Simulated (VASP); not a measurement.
# GeRh (P2_13) in VASP: single point with PBEsol

Aim: the single point of GeRh with PBEsol.

Program: VASP 6.6.1. These are calculated values, not measurements. Logs are shortened: lines on timing, memory, paths and dates and some standing lists are left out, and cuts for length are marked.

**1. The cell of the first run**

Symmetry: P2_13, No. 198, cubic system. Conventional cell: a = 4.844 Å, b = 4.844 Å, c = 4.844 Å, α = 90.00°, β = 90.00°, γ = 90.00°. Within 3.2 Å of Ge (site symmetry 3) lie 7 Rh at 2.46 to 2.76 Å and 6 Ge at 3.01 Å. Rh (site symmetry 3) has 7 Ge at 2.46 to 2.76 Å and 6 Rh at 2.97 Å within 3.2 Å.

**2. Single point, PBEsol**

INCAR

```
SYSTEM = GeRh
PREC = Accurate
ENCUT = 520
EDIFF = 1E-6
ISMEAR = 0
SIGMA = 0.1
LREAL = .False.
LASPH = .True.
NELM = 60
ALGO = Normal
ISIF = 2
LWAVE = .False.
LCHARG = .True.
GGA = PS
LELF = .True.
LVHAR = .True.
NBANDS = 68
```

KPOINTS

```
Automatic mesh
0
Gamma
  8 8 8
  0 0 0
```

POSCAR

```
GeRh
1.0
    4.8444696543      0.0000000000      0.0000000000
    0.0000000000      4.8444696543      0.0000000000
    0.0000000000      0.0000000000      4.8444696543
Ge Rh
4 4
Direct
    0.1617561919      0.3382438081      0.6617561919
    0.3382438081      0.6617561919      0.1617561919
    0.6617561919      0.1617561919      0.3382438081
    0.8382438081      0.8382438081      0.8382438081
    0.8689395894      0.6310604106      0.3689395894
    0.6310604106      0.3689395894      0.8689395894
    0.3689395894      0.8689395894      0.6310604106
    0.1310604106      0.1310604106      0.1310604106
```

Potentials or basis: VASP PAW PBE potentials, release 64 (Ge_d, Rh_pv).

The run is started by

```bash
$ cat potpaw_PBE.64/Ge_d/POTCAR potpaw_PBE.64/Rh_pv/POTCAR > POTCAR
$ mpirun -np 1 vasp_std > vasp.out
```

OUTCAR:

```text
SYSTEM = GeRh
   PREC = Accurate
   ENCUT = 520
   EDIFF = 1E-6
   ISMEAR = 0
   LREAL = .False.
   LASPH = .True.
   NELM = 60
   ISIF = 2
   GGA = PS

 ion  position               nearest neighbor table
   1  0.162  0.338  0.662-   5 2.46   6 2.49   7 2.49   8 2.49   7 2.76   8 2.76   6 2.76
   2  0.338  0.662  0.162-   6 2.46   5 2.49   7 2.49   8 2.49   5 2.76   7 2.76   8 2.76
   3  0.662  0.162  0.338-   7 2.46   6 2.49   5 2.49   8 2.49   6 2.76   5 2.76   8 2.76
   4  0.838  0.838  0.838-   8 2.46   6 2.49   7 2.49   5 2.49   6 2.76   5 2.76   7 2.76
   5  0.869  0.631  0.369-   1 2.46   2 2.49   3 2.49   4 2.49   3 2.76   4 2.76   2 2.76   8 2.97
                             6 2.97   6 2.97   8 2.97   7 2.97   7 2.97
   6  0.631  0.369  0.869-   2 2.46   1 2.49   3 2.49   4 2.49   1 2.76   3 2.76   4 2.76   8 2.97
                             5 2.97   5 2.97   7 2.97   7 2.97   8 2.97
   7  0.369  0.869  0.631-   3 2.46   2 2.49   1 2.49   4 2.49   2 2.76   1 2.76   4 2.76   8 2.97
                             8 2.97   5 2.97   6 2.97   6 2.97   5 2.97
   8  0.131  0.131  0.131-   4 2.46   2 2.49   3 2.49   1 2.49   2 2.76   1 2.76   3 2.76   5 2.97
                             6 2.97   7 2.97   7 2.97   5 2.97   6 2.97

  LATTYP: Found a simple cubic cell.
 ALAT       =     4.8444696543

  Lattice vectors:

 A1 = (   4.8444696543,   0.0000000000,   0.0000000000)
 A2 = (   0.0000000000,   4.8444696543,   0.0000000000)
 A3 = (   0.0000000000,   0.0000000000,   4.8444696543)

Analysis of symmetry for initial positions (statically):
=====================================================================
 Subroutine PRICEL returns:
 Original cell was already a primitive cell.

 Routine SETGRP: Setting up the symmetry group for a
 simple cubic supercell.

 Subroutine GETGRP returns: Found 12 space group operations
 (whereof  3 operations were pure point group operations)
 out of a pool of 48 trial point group operations.

The static configuration has the point symmetry C_3 .
 The point group associated with its full space group is T   .

Analysis of symmetry for dynamics (positions and initial velocities):
=====================================================================
 Subroutine PRICEL returns:
 Original cell was already a primitive cell.

 Routine SETGRP: Setting up the symmetry group for a
 simple cubic supercell.

 Subroutine GETGRP returns: Found 12 space group operations
 (whereof  3 operations were pure point group operations)
 out of a pool of 48 trial point group operations.

The dynamic configuration has the point symmetry C_3 .
 The point group associated with its full space group is T   .

 Subroutine INISYM returns: Found 12 space group operations
 (whereof  3 operations are pure point group operations),
 and found     1 'primitive' translations

----------------------------------------------------------------------------------------

                                     Primitive cell

  volume of cell :     113.6943

  direct lattice vectors                    reciprocal lattice vectors
     4.844469654  0.000000000  0.000000000     0.206420944  0.000000000  0.000000000
     0.000000000  4.844469654  0.000000000     0.000000000  0.206420944  0.000000000
     0.000000000  0.000000000  4.844469654     0.000000000  0.000000000  0.206420944

  length of vectors
     4.844469654  4.844469654  4.844469654     0.206420944  0.206420944  0.206420944

  position of ions in fractional coordinates (direct lattice)
     0.161756192  0.338243808  0.661756192
     0.338243808  0.661756192  0.161756192
     0.661756192  0.161756192  0.338243808
     0.838243808  0.838243808  0.838243808
     0.868939589  0.631060411  0.368939589
     0.631060411  0.368939589  0.868939589
     0.368939589  0.868939589  0.631060411
     0.131060411  0.131060411  0.131060411

  ion indices of the primitive-cell ions
   primitive index   ion index
                 1           1
                 2           2
                 3           3
                 4           4
                 5           5
                 6           6
                 7           7
                 8           8

----------------------------------------------------------------------------------------

 KPOINTS: Automatic mesh

Automatic generation of k-mesh.
 Grid dimensions read from file:
 generate k-points for:    8    8    8

 Generating k-lattice:

  Cartesian coordinates                     Fractional coordinates (reciprocal lattice)
     0.025802618  0.000000000  0.000000000     0.125000000  0.000000000  0.000000000
     0.000000000  0.025802618  0.000000000     0.000000000  0.125000000  0.000000000
     0.000000000  0.000000000  0.025802618     0.000000000  0.000000000  0.125000000

  Length of vectors
     0.025802618  0.025802618  0.025802618

  Shift w.r.t. Gamma in fractional coordinates (k-lattice)
     0.000000000  0.000000000  0.000000000

 Subroutine IBZKPT returns following result:
 ===========================================

 Found     45 irreducible k-points:

 Following reciprocal coordinates:
            Coordinates               Weight
  0.000000  0.000000  0.000000      1.000000
  0.125000  0.000000  0.000000      6.000000
  0.250000  0.000000  0.000000      6.000000
  0.375000  0.000000  0.000000      6.000000
  0.500000  0.000000  0.000000      3.000000
  0.125000  0.125000  0.000000     12.000000
[... 16 lines left out ...]
  0.250000  0.125000  0.125000     24.000000
  0.375000  0.125000  0.125000     24.000000
 [... further k-points ...]
   k-points           NKPTS =     45   k-points in BZ     NKDIM =     45   number of bands    NBANDS=     68
   number of dos      NEDOS =    301   number of ions     NIONS =      8
   total plane-waves  NPLWV =  46656
   dimension x,y,z NGX =    36 NGY =   36 NGZ =   36
   dimension x,y,z NGXF=    72 NGYF=   72 NGZF=   72
   ions per type =               4   4
   NGX,Y,Z   is equivalent  to a cutoff of  12.35, 12.35, 12.35 a.u.
   NGXF,Y,Z  is equivalent  to a cutoff of  24.71, 24.71, 24.71 a.u.
 SYSTEM =  GeRh
   PREC   = accura    normal or accurate (medium, high low for compatibility)
   ISTART =      0    job   : 0-new  1-cont  2-samecut
   ICHARG =      2    charge: 1-file 2-atom 10-const
   ISPIN  =      1    spin polarized calculation?
   LNONCOLLINEAR =      F non collinear calculations
   LSORBIT =      F    spin-orbit coupling
   LASPH  =      T    aspherical Exc in radial PAW
   ENCUT  =  520.0 eV  38.22 Ry    6.18 a.u.   9.01  9.01  9.01*2*pi/ulx,y,z
   NELM   =     60;   NELMIN=  2; NELMDL= -5     # of ELM steps
   EDIFF  = 0.1E-05   stopping-criterion for ELM
   LREAL  =      F    real-space projection
   EDIFFG = 0.1E-04   stopping-criterion for IOM
   NSW    =      0    number of steps for IOM
   IBRION =     -1    ionic relax: 0-MD 1-quasi-New 2-CG
   NFREE  =      0    steps in history (QN), initial steepest desc. (CG)
   ISIF   =      2    stress and relaxation
   ISYM   =      2    0-nonsym 1-usesym 2-fastsym
   POTIM  = 0.5000    time-step for ionic-motion
   TEBEG  =    0.0;   TEEND  =   0.0 temperature during run
   PSTRESS=    0.0 pullay stress
   NELECT =     116.0000    total number of electrons
   NUPDOWN=      -1.0000    fix difference up-down
   EMIN   =  10.00;   EMAX   =-10.00  energy-range for DOS
   EFERMI =   0.00;   METHOD = LEGACY
   ISMEAR =     0;   SIGMA  =   0.10  broadening in eV -4-tet -1-fermi 0-gaus
   EFERMI_NEDOS =   21; number of points for ismear=-14 and -15
   IALGO  =     38    algorithm
   IMIX   =      4    mixing-type and parameters
     AMIX     =   0.40;   BMIX     =  1.00
     AMIX_MAG =   1.60;   BMIX_MAG =  1.00
  volume/ion in A,a.u.               =      14.21        95.91
  Fermi-wavevector in a.u.,A,eV,Ry     =   1.648091  3.114441 36.956210  2.716205
  Thomas-Fermi vector in A             =   2.737439
   LORBIT       =      0    0 simple, 1 ext, 2 COOP (PROOUT), +10 PAW based schemes
   GGA     = PS    functional components
   LHFCALC =     F    Hartree Fock is set to
   AEXX    =    0.0000 exact exchange contribution
   IVDW    =     0    specifies the selected vdW correction
   LEPSILON=     F    determine dielectric tensor
   LRPA    =     F    only Hartree local field effects (RPA)
 non-spin polarized calculation
 Gauss-broadening in eV      SIGMA  =   0.10
  energy-cutoff  :      520.00
  volume of cell :      113.69
 maximum number of plane-waves:      3112
   NGX = 19   NGY = 19   NGZ = 19

 number of electron     116.0000065 magnetization

 Free energy of the ion-electron system (eV)
  ---------------------------------------------------
  ext. energy  EPLUGINS =         0.00000000
  ---------------------------------------------------
  free energy    TOTEN  =       -56.72083593 eV

  energy without entropy =      -56.71565205  energy(sigma->0) =      -56.71824399

 E-fermi :  10.6499     XC(G=0): -13.4169

 val. band max:       10.6181835563   @ k =   0.1250   0.1250   0.1250
 cond. band min:      10.7685477014   @ k =   0.5000   0.3750   0.3750
 fundamental gap:      0.1503641451
 Fermi energy:        10.6499240592

 k-point     1 :       0.0000    0.0000    0.0000
  band No.  band energies     occupation
      1     -35.8429      2.00000
      2     -35.8429      2.00000
      3     -35.8429      2.00000
      4     -35.8132      2.00000
      5     -35.8132      2.00000
      6     -35.8132      2.00000
[... 60 lines left out ...]
     67      14.9210      0.00000
     68      15.6058      0.00000

 k-point     2 :       0.1250    0.0000    0.0000
  band No.  band energies     occupation
      1     -35.8523      2.00000
      2     -35.8445      2.00000
      3     -35.8323      2.00000
      4     -35.8239      2.00000
      5     -35.8165      2.00000
      6     -35.7970      2.00000
[... 1551 lines left out ...]
     67      15.5403      0.00000
     68      15.8955      0.00000

 k-point    24 :       0.3750    0.1250    0.1250
  band No.  band energies     occupation
      1     -35.8586      2.00000
      2     -35.8504      2.00000
      3     -35.8387      2.00000
      4     -35.8269      2.00000
      5     -35.8043      2.00000
      6     -35.7771      2.00000
[... 60 lines left out ...]
     67      15.5559      0.00000
     68      16.0815      0.00000

 [... further k-points ...]

------------------------ aborting loop because EDIFF is reached ----------------------------------------

  FORCE on cell =-STRESS in cart. coord.  units (eV):
  Direction    XX          YY          ZZ          XY          YZ          ZX
  --------------------------------------------------------------------------------------
  -------------------------------------------------------------------------------------
  Total        0.1610686      0.1610686      0.1610686      0.0000000      0.0000000      0.0000000
  in kB        2.2697741      2.2697741      2.2697741      0.0000000      0.0000000      0.0000000
  external PRESSURE =       2.2697741 kB  Pullay stress =       0.0000000 kB

 VOLUME and BASIS-vectors are now :
 -----------------------------------------------------------------------------
  energy-cutoff  :      520.00
  volume of cell :      113.69
      direct lattice vectors                 reciprocal lattice vectors
     4.844469654  0.000000000  0.000000000     0.206420944  0.000000000  0.000000000
     0.000000000  4.844469654  0.000000000     0.000000000  0.206420944  0.000000000
     0.000000000  0.000000000  4.844469654     0.000000000  0.000000000  0.206420944

 POSITION                                       TOTAL-FORCE (eV/Angst)
 -----------------------------------------------------------------------------------
      0.78362      1.63861      3.20586        -0.004960      0.004960     -0.004960
      1.63861      3.20586      0.78362         0.004960     -0.004960     -0.004960
      3.20586      0.78362      1.63861        -0.004960     -0.004960      0.004960
      4.06085      4.06085      4.06085         0.004960      0.004960      0.004960
      4.20955      3.05715      1.78732        -0.003650      0.003650     -0.003650
      3.05715      1.78732      4.20955         0.003650     -0.003650     -0.003650
      1.78732      4.20955      3.05715        -0.003650     -0.003650      0.003650
      0.63492      0.63492      0.63492         0.003650      0.003650      0.003650
 -----------------------------------------------------------------------------------
    total drift:                               -0.000000     -0.000000     -0.000000

  FREE ENERGIE OF THE ION-ELECTRON SYSTEM (eV)
  ---------------------------------------------------
  free  energy   TOTEN  =       -56.7208359335 eV

  energy  without entropy=      -56.7156520487  energy(sigma->0) =      -56.71824399
```

Run time: 12 min. Hardware: 1 thread of AMD EPYC 7R43 (Zen 3), shared host; peak memory 0.33 GiB.

Results:

* Free energy: -56.7208 eV
* Pressure: 0.2 GPa
* Largest force: 0.009 eV/Å
* Band gap on the k mesh: zero (bands 58 and 59 overlap by 0.49 eV)

Forces in eV/Å, atoms in the order of the input:
```
Ge  -0.005  0.005 -0.005
Ge   0.005 -0.005 -0.005
Ge  -0.005 -0.005  0.005
Ge   0.005  0.005  0.005
Rh  -0.004  0.004 -0.004
Rh   0.004 -0.004 -0.004
Rh  -0.004 -0.004  0.004
Rh   0.004  0.004  0.004
```

Caveat: the PAW data sets were made with another functional, which shifts forces and pressure a little.

The gap in the log of VASP goes by the Fermi energy; the results here count the filled bands.